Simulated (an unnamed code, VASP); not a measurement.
# ZrO2: VASP beside the unnamed code, part 2 of 2

One calculation is typed for both programs; each brings its own data sets. How far apart do they land? The cell is taken from a series of runs on this material, whose earlier steps may have relaxed, scaled, displaced or heated it; both programs get it as it stands.

VASP 6.6.1 and the unnamed code.

So far: The starting structure; the unnamed code: single point, HSE06.

## (3) VASP: single point, HSE06

Level of this step: HSE06; plane waves and PAW (Zr_sv, O) (VASP).

The same cell, functional and mesh now go to VASP, with its own data sets.

Lines of VASP's logs that name or quote its potential files are left out.

The run reads the wave functions of an earlier VASP run, which isn't shown here.

The input, INCAR:

```
SYSTEM = ZrO2
PREC = Accurate
ENCUT = 520
EDIFF = 1E-06
NELM = 100
ISMEAR = 0
SIGMA = 0.01
LREAL = .FALSE.
ALGO = Normal
LHFCALC = .TRUE.
AEXX = 0.25
GGA = PE
HFSCREEN = 0.208
LASPH = .TRUE.
NBANDS = 60
PRECFOCK = Fast
LORBIT = 11
LWAVE = .FALSE.
LCHARG = .FALSE.
KPAR = 8
NCORE = 2
ISIF = 2
```

The input, POSCAR:

```
ZrO2
1.0
    5.2491240000      0.0000000000      0.0000000000
    0.0000000000      5.3123640000      0.0000000000
   -0.8714222515      0.0000000000      5.3513219802
Zr O
4 8
Direct
    0.2739777710      0.0460018132      0.2115648076
    0.7260222290      0.5460018132      0.2884351924
    0.7260222290      0.9539981868      0.7884351924
    0.2739777710      0.4539981868      0.7115648076
    0.0632751221      0.3235092579      0.3541282463
    0.9367248779      0.8235092579      0.1458717537
    0.9367248779      0.6764907421      0.6458717537
    0.0632751221      0.1764907421      0.8541282463
    0.4558469811      0.7574254706      0.4696816275
    0.5441530189      0.2574254706      0.0303183725
    0.5441530189      0.2425745294      0.5303183725
    0.4558469811      0.7425745294      0.9696816275
```

The input, KPOINTS:

```
Automatic mesh
0
Gamma
4 4 4
0 0 0
```

PAW data sets: Zr_sv and O (PBE family, release 64).

Launch:

```sh
> mpirun -np 16 vasp_std
```

Numbers of over 12 decimals in the logs are rounded to 6 here.

What it wrote:

```text
[banner, memory and clock lines left out]
running   16 mpi-ranks, on    1 nodes
 distrk:  each k-point on    2 cores,    8 groups
 distr:  one band on    2 cores,    1 groups

 POSCAR found type information on POSCAR ZrO
 POSCAR found :  2 types and      12 ions
 LDA part: xc-table for (Slater+PW92), standard interpolation
 found WAVECAR, reading the header
 POSCAR, INCAR and KPOINTS ok, starting setup
 FFT: planning ... GRIDC
 FFT: planning ... GRID_SOFT
 FFT: planning ... GRID
 reading WAVECAR
 the WAVECAR file was read successfully
 initial charge from wavefunction
 entering main loop
       N       E                     dE             d eps       ncg     rms          rms(c)
DAV:   1    -0.138752528569E+03   -0.13875E+03   -0.34150E+00  3936   0.955E+00    0.507E+00
DAV:   2    -0.138697657258E+03    0.54871E-01   -0.23423E-01  3832   0.287E+00    0.318E+00
DAV:   3    -0.138671099553E+03    0.26558E-01   -0.98785E-02  4056   0.152E+00    0.156E+00
DAV:   4    -0.138669041834E+03    0.20577E-02   -0.14114E-02  4800   0.495E-01    0.789E-01
DAV:   5    -0.138667369520E+03    0.16723E-02   -0.37514E-03  4092   0.258E-01    0.389E-01
DAV:   6    -0.138667142396E+03    0.22712E-03   -0.64656E-04  4036   0.111E-01    0.202E-01
DAV:   7    -0.138667050604E+03    0.91791E-04   -0.10354E-04  4688   0.503E-02    0.109E-01
DAV:   8    -0.138667034172E+03    0.16432E-04   -0.40300E-05  4276   0.295E-02    0.595E-02
DAV:   9    -0.138667032315E+03    0.18568E-05   -0.80832E-06  4248   0.150E-02    0.332E-02
DAV:  10    -0.138667033084E+03   -0.76838E-06   -0.24419E-06  2712   0.924E-03
   1 F= -.13866703E+03 E0= -.13866703E+03  d E =-.643950E-20
```

From OUTCAR (step 3):

```text
ion  position               nearest neighbor table
   1  0.274  0.046  0.212-   5 2.07   6 2.11  10 2.16   8 2.18   9 2.19  11 2.30  12 2.37   3 3.41
                             4 3.47   4 3.47   2 3.54   2 3.54   3 3.59   3 3.64
   2  0.726  0.546  0.288-   6 2.07   5 2.11   9 2.16   7 2.18  10 2.19  12 2.30  11 2.37   4 3.41
                             3 3.47   3 3.47   1 3.54   1 3.54   4 3.59   4 3.64
   3  0.726  0.954  0.788-   7 2.07   8 2.11  12 2.16   6 2.18  11 2.19   9 2.30  10 2.37   1 3.41
                             2 3.47   2 3.47   4 3.54   4 3.54   1 3.59   1 3.64
   4  0.274  0.454  0.712-   8 2.07   7 2.11  11 2.16   5 2.18  12 2.19  10 2.30   9 2.37   2 3.41
                             1 3.47   1 3.47   3 3.54   3 3.54   2 3.59   2 3.64
   5  0.063  0.324  0.354-   1 2.07   2 2.11   4 2.18
   6  0.937  0.824  0.146-   2 2.07   1 2.11   3 2.18
   7  0.937  0.676  0.646-   3 2.07   4 2.11   2 2.18
   8  0.063  0.176  0.854-   4 2.07   3 2.11   1 2.18
   9  0.456  0.757  0.470-   2 2.16   1 2.19   3 2.30   4 2.37
  10  0.544  0.257  0.030-   1 2.16   2 2.19   4 2.30   3 2.37
  11  0.544  0.243  0.530-   4 2.16   3 2.19   1 2.30   2 2.37
  12  0.456  0.743  0.970-   3 2.16   4 2.19   2 2.30   1 2.37

  LATTYP: Found a simple monoclinic cell.
 ALAT       =     5.2491240000
 B/A-ratio  =     1.0120477245
 C/A-ratio  =     1.0328980607
 COS(beta)  =    -0.1607253392

 Subroutine GETGRP returns: Found  4 space group operations
 (whereof  2 operations were pure point group operations)

The static configuration has the point symmetry S_2 .
 The point group associated with its full space group is C_2h.

 Found     30 irreducible k-points:

   k-points           NKPTS =     30   k-points in BZ     NKDIM =     64   number of bands    NBANDS=     60

   dimension x,y,z NGX =    40 NGY =   40 NGZ =   40
   dimension x,y,z NGXF=    80 NGYF=   80 NGZF=   80

   ENCUT  =  520.0 eV  38.22 Ry    6.18 a.u.   9.76  9.88 10.08*2*pi/ulx,y,z

   NELECT =      96.0000    total number of electrons

 k-points in reciprocal lattice and weights: Automatic mesh
   0.00000000  0.00000000  0.00000000       0.016
   0.25000000  0.00000000  0.00000000       0.031
   0.50000000  0.00000000  0.00000000       0.016
   0.00000000  0.25000000  0.00000000       0.031
   0.25000000  0.25000000  0.00000000       0.062
   0.50000000  0.25000000  0.00000000       0.031
   0.00000000  0.50000000  0.00000000       0.016
   0.25000000  0.50000000  0.00000000       0.031
   0.50000000  0.50000000  0.00000000       0.016
[...]
0.25000000  0.50000000  0.50000000       0.031
   0.50000000  0.50000000  0.50000000       0.016

  exchange ACFDT corr.  =         0.00000000  see jH, gK, PRB 81, 115126

 average (electrostatic) potential at core
       1 -72.8048       2 -72.8048       3 -72.8048       4 -72.8048       5 -61.7501
       6 -61.7501       7 -61.7501       8 -61.7501       9 -62.0571      10 -62.0571
      11 -62.0571      12 -62.0571

 E-fermi :   4.2905

 k-point     1 :       0.0000    0.0000    0.0000
  band No.  band energies     occupation
    ...
     44       3.3712      2.00000
     45       3.6033      2.00000
     46       3.7292      2.00000
     47       4.0382      2.00000
     48       4.2295      2.00000
     49       9.8239      0.00000
     50       9.9935      0.00000
     51      10.4016      0.00000
     52      10.7242      0.00000
     53      10.7340      0.00000
    ...

 k-point     2 :       0.2500    0.0000    0.0000
  band No.  band energies     occupation
    ...
     44       3.3760      2.00000
     45       3.5884      2.00000
     46       3.6720      2.00000
     47       3.7362      2.00000
     48       4.2001      2.00000
     49       9.7714      0.00000
     50      10.0410      0.00000
     51      10.1677      0.00000
     52      10.4663      0.00000
     53      10.9652      0.00000
    ...

 k-point     3 :       0.5000    0.0000    0.0000
  band No.  band energies     occupation
    ...
     44       3.4249      2.00000
     45       3.5345      2.00000
     46       3.7182      2.00000
     47       3.7669      2.00000
     48       4.1626      2.00000
     49       9.4467      0.00000
     50      10.2464      0.00000
     51      10.2875      0.00000
     52      10.3841      0.00000
     53      10.9315      0.00000
    ...

  Total      -10.9958038    -11.5812167     -9.6870913      0.0000000      0.0000000     -1.3185347
  in kB     -118.0597403   -124.3452016   -104.0083573      0.0000000      0.0000000    -14.1568427
  external PRESSURE =    -115.4710997 kB  Pullay stress =       0.0000000 kB

  energy-cutoff  :      520.00
  volume of cell :      149.22
      direct lattice vectors                 reciprocal lattice vectors
     5.249124000  0.000000000  0.000000000     0.190507978  0.000000000  0.031022781
     0.000000000  5.312364000  0.000000000     0.000000000  0.188240113  0.000000000
    -0.871422251  0.000000000  5.351321980     0.000000000  0.000000000  0.186869713

 POSITION                                       TOTAL-FORCE (eV/Angst)
 -----------------------------------------------------------------------------------
      1.25378      0.24438      1.13215        -0.131170     -0.011556     -0.112749
      3.55963      2.90056      1.54351         0.131170     -0.011556      0.112749
      3.12392      5.06799      4.21917         0.131170      0.011556      0.112749
      0.81807      2.41180      3.80781        -0.131170      0.011556     -0.112749
      0.02354      1.71860      1.89505         0.075929      0.023907      0.091394
      4.78987      4.37478      0.78061        -0.075929      0.023907     -0.091394
      4.35416      3.59377      3.45627        -0.075929     -0.023907     -0.091394
     -0.41217      0.93758      4.57072         0.075929     -0.023907      0.091394
      1.98351      4.02372      2.51342         0.122905      0.004022     -0.009389
      2.82991      1.36754      0.16224        -0.122905      0.004022      0.009389
      2.39420      1.28864      2.83790        -0.122905     -0.004022      0.009389
      1.54780      3.94483      5.18908         0.122905     -0.004022     -0.009389
 -----------------------------------------------------------------------------------
    total drift:                                0.000000     -0.000000     -0.000002

  FREE ENERGIE OF THE ION-ELECTRON SYSTEM (eV)
  ---------------------------------------------------
  free  energy   TOTEN  =      -138.6670330838 eV

  energy  without entropy=     -138.6670330838  energy(sigma->0) =     -138.66703308

 total charge
# of ion       s       p       d       tot
------------------------------------------
    1        2.169   6.050   1.232   9.451
    2        2.169   6.050   1.232   9.451
    3        2.169   6.050   1.232   9.451
    4        2.169   6.050   1.232   9.451
    5        1.567   3.547   0.000   5.114
    6        1.567   3.547   0.000   5.114
    7        1.567   3.547   0.000   5.114
    8        1.567   3.547   0.000   5.114
    9        1.562   3.533   0.000   5.094
   10        1.562   3.533   0.000   5.094
   11        1.562   3.533   0.000   5.094
   12        1.562   3.533   0.000   5.094
--------------------------------------------------
tot         21.193  52.519   4.927  78.638

[... 3 further parts left out ...]
```

The run ends at a pressure of -11.55 GPa, with forces up to 0.17 eV/Å.

## (4) Comparison

Known differences besides the potentials themselves: exact exchange at q = 0 is treated differently, which shows on coarse meshes; VASP keeps PBE cores, the unnamed code makes them for the functional; fixed occupations in the unnamed code, narrow Gaussian smearing in VASP; the cutoff is 420 eV in the unnamed code and 520 eV in VASP; VASP takes a coarser grid for exact exchange (PRECFOCK = Fast). Total energies have different zeros and are not compared.

Compared:

```csv
quantity,unnamed code,VASP,difference
gap on the k mesh (eV),5.227,5.217,+0.010
```

A gap on the mesh is an upper bound, since the band edges may lie between its points.

## (5) Results

```
difference in gap on the k mesh (single point, HSE06) : 0.0098 eV
```

In words: The difference in gap on the k mesh is 0.0098 eV (single point, HSE06), within the 0.08 eV picked in this series as the mark of a large difference. Such differences can come from data sets, numerical settings and the points named under the comparisons, not from the functional's error against experiment.

[Lines on the potential files, build, host, timing and source positions are cut from VASP's logs without a mark.]

[Logs are printed without paths, hosts, clocks, repeated set-up lines and the standing remarks that a program may print on its own settings, such as how far it seeks lower states.]

[Hosts, paths, dates, database ids (printed as entryN), source tags and the programs' standing remarks are cut or masked in the printed files.]

[VASP runs that did not converge can be left out without a line of their own.]
